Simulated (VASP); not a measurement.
# CoSi2: a series over U

What does DFT+U do to CoSi2? The start is a cell from a database of measured crystal structures.

Method: LDA, spin-polarised from a ferromagnetic start; plane waves and PAW (Co, Si), in the first sound run; inputs show where later runs differ, in VASP 6.6.1.

The database entry behind the starting cell differs from later determinations by our own check (0.1 to 0.3 % short, probably kX units), so it need not match the best structure at ambient conditions.

## (1) The starting structure

Symmetry: Fm-3m, No. 225, cubic system. Conventional cell: a = 5.356 Å, b = 5.356 Å, c = 5.356 Å, α = 90.00°, β = 90.00°, γ = 90.00°. Nearest to Co lie 8 Si at 2.32 Å. Si has 4 Co at 2.32 Å nearest. Farther neighbours are not listed.

## (2) Series over U, start order fm, U 0

U penalises partly filled orbitals; repeating the run over U shows how far moments and gap depend on it.

File INCAR:

```
SYSTEM = CoSi2
PREC = Accurate
ENCUT = 350
EDIFF = 1E-06
NELM = 150
ISMEAR = 0
SIGMA = 0.05
LREAL = .FALSE.
ALGO = Normal
GGA = CA
NBANDS = 26
ISPIN = 2
MAGMOM = 2 2 0 0 0 0
LASPH = .TRUE.
LMAXMIX = 4
LORBIT = 11
LWAVE = .FALSE.
LCHARG = .FALSE.
AMIX = 0.2
BMIX = 1E-04
AMIX_MAG = 0.8
BMIX_MAG = 1E-04
NEDOS = 1200
```

File POSCAR:

```
CoSi2
1.0
    0.0000000000      2.6780000000      2.6780000000
    5.3560000000      0.0000000000      5.3560000000
    2.6780000000      2.6780000000      0.0000000000
Co Si
2 4
Direct
    0.0000000000      0.0000000000      0.0000000000
    0.0000000000      0.5000000000      0.0000000000
    0.7500000000      0.3750000000      0.7500000000
    0.7500000000      0.8750000000      0.7500000000
    0.2500000000      0.1250000000      0.2500000000
    0.2500000000      0.6250000000      0.2500000000
```

File KPOINTS:

```
Automatic mesh
0
Gamma
6 6 6
0 0 0
```

The projector-augmented-wave data sets are Co and Si (LDA family, release 64).

Launch:

```bash
$ mpirun -np 1 vasp_std
```

Log:

```text
[banner, memory and clock lines left out]
running    1 mpi-ranks, on    1 nodes
 distrk:  each k-point on    1 cores,    1 groups
 distr:  one band on    1 cores,    1 groups

 POSCAR found type information on POSCAR CoSi
 POSCAR found :  2 types and       6 ions
 LDA part: xc-table for (Slater(with rela. corr.)+CA(PZ))
 , standard interpolation
 POSCAR, INCAR and KPOINTS ok, starting setup
 FFT: planning ... GRIDC
 FFT: planning ... GRID_SOFT
 FFT: planning ... GRID
 WAVECAR not read
 entering main loop
       N       E                     dE             d eps       ncg     rms          rms(c)
DAV:   1     0.150885627685E+03    0.15089E+03   -0.10790E+04  3328   0.964E+02
DAV:   2    -0.348043462792E+02   -0.18569E+03   -0.17368E+03  3366   0.246E+02
DAV:   3    -0.455773919004E+02   -0.10773E+02   -0.10362E+02  4276   0.687E+01
DAV:   4    -0.459104709700E+02   -0.33308E+00   -0.33147E+00  4244   0.122E+01
DAV:   5    -0.459239138654E+02   -0.13443E-01   -0.13433E-01  4578   0.240E+00    0.226E+01
DAV:   6    -0.454431714167E+02    0.48074E+00   -0.19017E+01  4506   0.687E+01    0.127E+01
DAV:   7    -0.440523397086E+02    0.13908E+01   -0.50529E+00  4464   0.408E+01    0.837E+00
DAV:   8    -0.438720925597E+02    0.18025E+00   -0.74517E-01  4786   0.643E+00    0.442E+00
DAV:   9    -0.437766320681E+02    0.95460E-01   -0.24420E-01  4198   0.748E+00    0.176E+00
DAV:  10    -0.437661601225E+02    0.10472E-01   -0.25915E-02  4694   0.149E+00    0.605E-01
DAV:  11    -0.437655321854E+02    0.62794E-03   -0.29358E-03  4910   0.532E-01    0.309E-01
DAV:  12    -0.437651159285E+02    0.41626E-03   -0.43898E-04  4612   0.243E-01    0.196E-01
DAV:  13    -0.437648239017E+02    0.29203E-03   -0.24353E-04  5086   0.172E-01    0.522E-02
DAV:  14    -0.437648341010E+02   -0.10199E-04   -0.64636E-05  3772   0.714E-02    0.214E-02
DAV:  15    -0.437648326768E+02    0.14242E-05   -0.32504E-06  3356   0.148E-02    0.143E-02
DAV:  16    -0.437648289901E+02    0.36868E-05   -0.35858E-06  3152   0.171E-02    0.537E-03
DAV:  17    -0.437648290997E+02   -0.10960E-06   -0.10975E-06  2182   0.676E-03
   1 F= -.43764829E+02 E0= -.43763959E+02  d E =-.174034E-02  mag=     0.0000
```

The job ended after 38 s (1 MPI rank of AMD EPYC 9R45, shared host; peak memory 0.16 GiB).

The logs omit lines about the potential files and the build; timing stands in the text.

OUTCAR, selected parts (step 2):

```text
ion  position               nearest neighbor table
   1  0.000  0.000  0.000-   4 2.32   5 2.32   3 2.32   4 2.32   5 2.32   6 2.32   4 2.32   5 2.32

  LATTYP: Found a trigonal (rhomboedric) cell.
 ALAT       =     6.5597335312
 COS(alpha) =     0.8333333333

 Subroutine GETGRP returns: Found 12 space group operations
 (whereof 12 operations were pure point group operations)

The static configuration has the point symmetry D_3d.

 Found     32 irreducible k-points:

   k-points           NKPTS =     32   k-points in BZ     NKDIM =     32   number of bands    NBANDS=     26

   dimension x,y,z NGX =    24 NGY =   48 NGZ =   24
   dimension x,y,z NGXF=    48 NGYF=   96 NGZF=   48

   ENCUT  =  350.0 eV  25.72 Ry    5.07 a.u.   5.78 11.55  5.78*2*pi/ulx,y,z

   NELECT =      34.0000    total number of electrons

 k-points in reciprocal lattice and weights: Automatic mesh
   0.00000000  0.00000000  0.00000000       0.005
   0.16666667  0.00000000  0.00000000       0.028
   0.33333333  0.00000000  0.00000000       0.028
   0.50000000  0.00000000  0.00000000       0.014
   0.00000000  0.16666667  0.00000000       0.009
   0.16666667  0.16666667  0.00000000       0.028
   0.33333333  0.16666667  0.00000000       0.028
   0.50000000  0.16666667  0.00000000       0.028
  -0.33333333  0.16666667  0.00000000       0.028
[...]
-0.33333333  0.00000000  0.33333333       0.028
  -0.33333333  0.16666667  0.33333333       0.028

 average (electrostatic) potential at core
       1 -78.0249       2 -78.0249       3 -81.0499       4 -81.0499       5 -81.0499
       6 -81.0499

 E-fermi :  10.0574

 spin component 1
 k-point     1 :       0.0000    0.0000    0.0000
  band No.  band energies     occupation
    ...
     11       8.0969      1.00000
     12       8.3592      1.00000
     13       8.3592      1.00000
     14       9.5521      1.00000
     15       9.5521      1.00000
     16      10.6636      0.00000
     17      12.6217      0.00000
     18      13.4127      0.00000
     19      13.4127      0.00000
     20      13.4130      0.00000
    ...

 k-point     2 :       0.1667    0.0000    0.0000
  band No.  band energies     occupation
    ...
     11       7.9953      1.00000
     12       8.1075      1.00000
     13       8.2853      1.00000
     14       9.2132      1.00000
     15       9.3783      1.00000
     16      10.1511      0.00403
     17      11.7225      0.00000
     18      11.9508      0.00000
     19      11.9549      0.00000
     20      12.1115      0.00000
    ...

 k-point     3 :       0.3333    0.0000    0.0000
  band No.  band energies     occupation
    ...
     12       8.0405      1.00000
     13       8.1102      1.00000
     14       8.3661      1.00000
     15       8.7932      1.00000
     16       8.8675      1.00000
     17      10.4666      0.00000
     18      10.4720      0.00000
     19      11.8037      0.00000
     20      12.5288      0.00000
     21      13.6268      0.00000
    ...

 k-point     4 :       0.5000    0.0000    0.0000
  band No.  band energies     occupation
    ...
     14       8.3586      1.00000
     15       8.3595      1.00000
     16       8.6673      1.00000
     17       9.5470      1.00000
     18       9.5534      1.00000
     19      11.5431      0.00000
     20      12.6275      0.00000
     21      12.9175      0.00000
     22      13.4246      0.00000
     23      13.4272      0.00000
    ...

 k-point     5 :       0.0000    0.1667    0.0000
  band No.  band energies     occupation
    ...
     11       8.0652      1.00000
     12       8.2119      1.00000
     13       8.2119      1.00000
     14       9.8453      1.00000
     15       9.8453      1.00000
     16      10.7577      0.00000
     17      12.0120      0.00000
     18      12.6201      0.00000
     19      12.6864      0.00000
     20      12.6864      0.00000
    ...

 k-point     6 :       0.1667    0.1667    0.0000
  band No.  band energies     occupation
    ...
     11       7.9108      1.00000
     12       8.1453      1.00000
     13       8.3272      1.00000
     14       9.0527      1.00000
     15       9.5735      1.00000
     16      10.5224      0.00000
     17      11.3391      0.00000
     18      11.4088      0.00000
     19      12.2247      0.00000
     20      12.4985      0.00000
    ...

  Total       -4.0680853     -4.0680853     -4.0680853      0.0029865      0.0029865     -0.0029865
  in kB      -84.8416143    -84.8416143    -84.8416143      0.0622841      0.0622841     -0.0622841
  external PRESSURE =     -84.8416143 kB  Pullay stress =       0.0000000 kB

  energy-cutoff  :      350.00
  volume of cell :       76.82
      direct lattice vectors                 reciprocal lattice vectors
     0.000000000  2.678000000  2.678000000    -0.186706497  0.186706497  0.186706497
     5.356000000  0.000000000  5.356000000     0.093353249 -0.093353249  0.093353249
     2.678000000  2.678000000  0.000000000     0.186706497  0.186706497 -0.186706497

 POSITION                                       TOTAL-FORCE (eV/Angst)
 -----------------------------------------------------------------------------------
      0.00000      0.00000      0.00000         0.000000     -0.000000     -0.000000
      2.67800      0.00000      2.67800         0.000000     -0.000000     -0.000000
      4.01700      4.01700      4.01700        -0.028060      0.028060     -0.028060
      6.69500      4.01700      6.69500        -0.028060      0.028060     -0.028060
      1.33900      1.33900      1.33900         0.028060     -0.028060      0.028060
      4.01700      1.33900      4.01700         0.028060     -0.028060      0.028060
 -----------------------------------------------------------------------------------
    total drift:                               -0.000000     -0.000000      0.000000

  FREE ENERGIE OF THE ION-ELECTRON SYSTEM (eV)
  ---------------------------------------------------
  free  energy   TOTEN  =       -43.7648290997 eV

  energy  without entropy=      -43.7630887549  energy(sigma->0) =      -43.76395893

 total charge
# of ion       s       p       d       tot
------------------------------------------
    1        0.544   0.716   7.611   8.870
    2        0.544   0.716   7.611   8.870
    3        0.725   0.879   0.000   1.603
    4        0.725   0.879   0.000   1.603
    5        0.725   0.879   0.000   1.603
    6        0.725   0.879   0.000   1.603
--------------------------------------------------
tot          3.985   4.947  15.221  24.153

 magnetization (x)
# of ion       s       p       d       tot
------------------------------------------
    1       -0.000   0.000   0.000   0.000
    2       -0.000   0.000   0.000   0.000
    3        0.000   0.000   0.000   0.000
    4        0.000   0.000   0.000   0.000
    5        0.000   0.000   0.000   0.000
    6        0.000   0.000   0.000   0.000
--------------------------------------------------
tot         -0.000   0.000   0.000   0.000

[... 5 further parts left out ...]
```

The k-mesh is coarse for a metal.

Numbers from this step:

| Property | Result |
| --- | --- |
| electronic steps | 17 |
| electrons | 34 |
| free energy (TOTEN) | -43.76 eV |
| energy at zero smearing | -43.76 eV |
| Fermi energy | 10.06 eV |
| metallic | yes |

The spin moment in the PAW sphere vanishes on all atoms.

Energy at zero smearing: -43.76396 eV.

## (3) Series over U, start order AFM, U 0

This step: LDA, spin-polarised from an antiferromagnetic start; plane waves and PAW (Co, Si) (VASP 6.6.1).

Edit INCAR of step 2 so:

```diff
@@ -12,3 +12,3 @@
 ISPIN = 2
-MAGMOM = 2 2 0 0 0 0
+MAGMOM = 2 -2 0 0 0 0
 LASPH = .TRUE.
```

POSCAR is that of step 2.

KPOINTS is that of step 2.

Launch:

```bash
$ mpirun -np 1 vasp_std
```

Log:

```text
[... set-up lines as in an earlier step ...]
 entering main loop
       N       E                     dE             d eps       ncg     rms          rms(c)
DAV:   1     0.151066697067E+03    0.15107E+03   -0.10725E+04  3328   0.962E+02
DAV:   2    -0.347954830975E+02   -0.18586E+03   -0.17370E+03  3372   0.247E+02
DAV:   3    -0.456389514214E+02   -0.10843E+02   -0.10441E+02  4288   0.691E+01
DAV:   4    -0.459686195816E+02   -0.32967E+00   -0.32826E+00  4308   0.122E+01
DAV:   5    -0.459815496418E+02   -0.12930E-01   -0.12921E-01  4624   0.236E+00    0.222E+01
DAV:   6    -0.454062835141E+02    0.57527E+00   -0.19544E+01  4534   0.698E+01    0.129E+01
DAV:   7    -0.440382745233E+02    0.13680E+01   -0.49393E+00  4452   0.415E+01    0.832E+00
DAV:   8    -0.438806499879E+02    0.15762E+00   -0.88763E-01  5282   0.113E+01    0.435E+00
DAV:   9    -0.437667998113E+02    0.11385E+00   -0.29471E-01  4122   0.805E+00    0.168E+00
DAV:  10    -0.437650658663E+02    0.17339E-02   -0.38807E-02  5228   0.377E+00    0.623E-01
DAV:  11    -0.437652928076E+02   -0.22694E-03   -0.43657E-03  4222   0.615E-01    0.312E-01
DAV:  12    -0.437650560222E+02    0.23679E-03   -0.54978E-04  4542   0.256E-01    0.176E-01
DAV:  13    -0.437648958927E+02    0.16013E-03   -0.18173E-04  3762   0.111E-01    0.120E-01
DAV:  14    -0.437648321719E+02    0.63721E-04   -0.84339E-05  5244   0.856E-02    0.395E-02
DAV:  15    -0.437648311718E+02    0.10001E-05   -0.17310E-05  4290   0.496E-02    0.180E-02
DAV:  16    -0.437648297307E+02    0.14411E-05   -0.28312E-06  2400   0.228E-02    0.138E-02
DAV:  17    -0.437648289999E+02    0.73078E-06   -0.14066E-06  2086   0.161E-02
   1 F= -.43764829E+02 E0= -.43763959E+02  d E =-.174026E-02  mag=    -0.0000
```

Wall time 38 s (1 MPI rank); peak memory 0.16 GiB.

Parts of OUTCAR (step 3):

```text
The static configuration has the point symmetry D_3d.

 Found     32 irreducible k-points:

   NELECT =      34.0000    total number of electrons

 E-fermi :  10.0574

 spin component 1
 k-point     1 :       0.0000    0.0000    0.0000
  band No.  band energies     occupation
    ...
     11       8.0969      1.00000
     12       8.3591      1.00000
     13       8.3591      1.00000
     14       9.5521      1.00000
     15       9.5521      1.00000
     16      10.6638      0.00000
     17      12.6218      0.00000
     18      13.4127      0.00000
     19      13.4127      0.00000
     20      13.4131      0.00000
    ...

 k-point     2 :       0.1667    0.0000    0.0000
  band No.  band energies     occupation
    ...
     11       7.9953      1.00000
     12       8.1075      1.00000
     13       8.2853      1.00000
     14       9.2132      1.00000
     15       9.3783      1.00000
     16      10.1511      0.00403
     17      11.7226      0.00000
     18      11.9508      0.00000
     19      11.9549      0.00000
     20      12.1116      0.00000
    ...

 k-point     3 :       0.3333    0.0000    0.0000
  band No.  band energies     occupation
    ...
     12       8.0405      1.00000
     13       8.1102      1.00000
     14       8.3660      1.00000
     15       8.7932      1.00000
     16       8.8675      1.00000
     17      10.4666      0.00000
     18      10.4720      0.00000
     19      11.8037      0.00000
     20      12.5289      0.00000
     21      13.6268      0.00000
    ...

 k-point     4 :       0.5000    0.0000    0.0000
  band No.  band energies     occupation
    ...
     14       8.3586      1.00000
     15       8.3595      1.00000
     16       8.6673      1.00000
     17       9.5470      1.00000
     18       9.5535      1.00000
     19      11.5432      0.00000
     20      12.6275      0.00000
     21      12.9175      0.00000
     22      13.4247      0.00000
     23      13.4273      0.00000
    ...

  Total       -4.0765795     -4.0765795     -4.0765795      0.0031841      0.0031841     -0.0031841
  in kB      -85.0187654    -85.0187654    -85.0187654      0.0664050      0.0664050     -0.0664050
  external PRESSURE =     -85.0187654 kB  Pullay stress =       0.0000000 kB

 POSITION                                       TOTAL-FORCE (eV/Angst)
 -----------------------------------------------------------------------------------
      0.00000      0.00000      0.00000         0.000000     -0.000000     -0.000000
      2.67800      0.00000      2.67800         0.000000     -0.000000     -0.000000
      4.01700      4.01700      4.01700        -0.028073      0.028073     -0.028073
      6.69500      4.01700      6.69500        -0.028073      0.028073     -0.028073
      1.33900      1.33900      1.33900         0.028073     -0.028073      0.028073
      4.01700      1.33900      4.01700         0.028073     -0.028073      0.028073
 -----------------------------------------------------------------------------------
    total drift:                               -0.000000     -0.000000      0.000000

  FREE ENERGIE OF THE ION-ELECTRON SYSTEM (eV)
  ---------------------------------------------------
  free  energy   TOTEN  =       -43.7648289999 eV

  energy  without entropy=      -43.7630887378  energy(sigma->0) =      -43.76395887

 magnetization (x)
# of ion       s       p       d       tot
------------------------------------------
    1       -0.000  -0.000  -0.000  -0.000
    2        0.000   0.000   0.000   0.000
    3       -0.000  -0.000   0.000  -0.000
    4        0.000   0.000   0.000   0.000
    5        0.000   0.000   0.000   0.000
    6       -0.000  -0.000   0.000  -0.000
--------------------------------------------------
tot          0.000   0.000   0.000   0.000

[... 9 parts as in an earlier step ...]

[... 4 further parts left out ...]
```

Energy at zero smearing: -43.76396 eV.

The run ends at a pressure of -8.50 GPa, with forces up to 0.049 eV/Å.

## (4) Series over U, start order fm, U 3

This step: LDA, DFT+U (Co d 3 eV), spin-polarised from a ferromagnetic start; plane waves and PAW (Co, Si) (VASP 6.6.1).

Edit INCAR of step 3 so:

```diff
@@ -12,3 +12,9 @@
 ISPIN = 2
-MAGMOM = 2 -2 0 0 0 0
+MAGMOM = 2 2 0 0 0 0
+LDAU = .TRUE.
+LDAUTYPE = 2
+LDAUL = 2 -1
+LDAUU = 3 0
+LDAUJ = 0 0
+LDAUPRINT = 1
 LASPH = .TRUE.
```

POSCAR is that of step 3.

KPOINTS is that of step 3.

Launch:

```bash
$ mpirun -np 1 vasp_std
```

Log:

```text
[... set-up lines as in an earlier step ...]
 entering main loop
       N       E                     dE             d eps       ncg     rms          rms(c)
DAV:   1     0.156120048991E+03    0.15612E+03   -0.10888E+04  3328   0.968E+02
DAV:   2    -0.285300230654E+02   -0.18465E+03   -0.17330E+03  3380   0.245E+02
DAV:   3    -0.391952752067E+02   -0.10665E+02   -0.10300E+02  4286   0.704E+01
DAV:   4    -0.394924891295E+02   -0.29721E+00   -0.29589E+00  4238   0.116E+01
[...]
DAV:  16    -0.385251951227E+02    0.21451E-05   -0.19490E-06  2432   0.141E-02    0.798E-03
DAV:  17    -0.385251939914E+02    0.11314E-05   -0.25308E-06  2674   0.113E-02    0.262E-03
DAV:  18    -0.385251940107E+02   -0.19332E-07   -0.37737E-07  1828   0.576E-03
   1 F= -.38525194E+02 E0= -.38524279E+02  d E =-.182936E-02  mag=     0.0003
```

Run time: 40 s. Hardware: 1 MPI rank; peak memory 0.16 GiB.

OUTCAR, selected parts (step 4):

```text
  Total       -5.7578433     -5.7578433     -5.7578433     -0.0052345     -0.0052345      0.0052345
  in kB     -120.0822207   -120.0822207   -120.0822207     -0.1091681     -0.1091681      0.1091681
  external PRESSURE =    -120.0822207 kB  Pullay stress =       0.0000000 kB

 POSITION                                       TOTAL-FORCE (eV/Angst)
 -----------------------------------------------------------------------------------
      0.00000      0.00000      0.00000        -0.000000     -0.000000     -0.000000
      2.67800      0.00000      2.67800        -0.000000     -0.000000     -0.000000
      4.01700      4.01700      4.01700        -0.026998      0.026998     -0.026998
      6.69500      4.01700      6.69500        -0.026998      0.026998     -0.026998
      1.33900      1.33900      1.33900         0.026998     -0.026998      0.026998
      4.01700      1.33900      4.01700         0.026998     -0.026998      0.026998
 -----------------------------------------------------------------------------------
    total drift:                               -0.000000     -0.000000      0.000000

  FREE ENERGIE OF THE ION-ELECTRON SYSTEM (eV)
  ---------------------------------------------------
  free  energy   TOTEN  =       -38.5251940107 eV

  energy  without entropy=      -38.5233646477  energy(sigma->0) =      -38.52427933

 magnetization (x)
# of ion       s       p       d       tot
------------------------------------------
    1       -0.000  -0.000  -0.000  -0.000
    2       -0.000  -0.000  -0.000  -0.000
    3        0.000   0.000   0.000   0.000
    4        0.000   0.000   0.000   0.000
    5        0.000   0.000   0.000   0.000
    6        0.000   0.000   0.000   0.000
--------------------------------------------------
tot          0.000   0.000  -0.000  -0.000

[... 2 parts as in an earlier step ...]

[... 1 further part left out ...]
[key lines of the parts left out:]
E-fermi :   9.8772
```

A U on the itinerant d states of such a compound is hard to justify; it moves the bands at the Fermi level.

Energy at zero smearing: -38.52428 eV.

(Continued in part 2 of 3.)

[Lines on the potential files, build, host, timing and source positions are cut from VASP's logs without a mark.]

[Logs are printed without paths, hosts, clocks, repeated set-up lines and the standing remarks that a program may print on its own settings, such as how far it seeks lower states.]

[Hosts, paths, dates, database ids (printed as entryN), source tags and the programs' standing remarks are cut or masked in the printed files.]

[Runs that stopped without an error message from VASP are left out.]

[In band tables of VASP the shares of atoms and orbitals are scaled to a sum of 1 inside the atoms' spheres.]
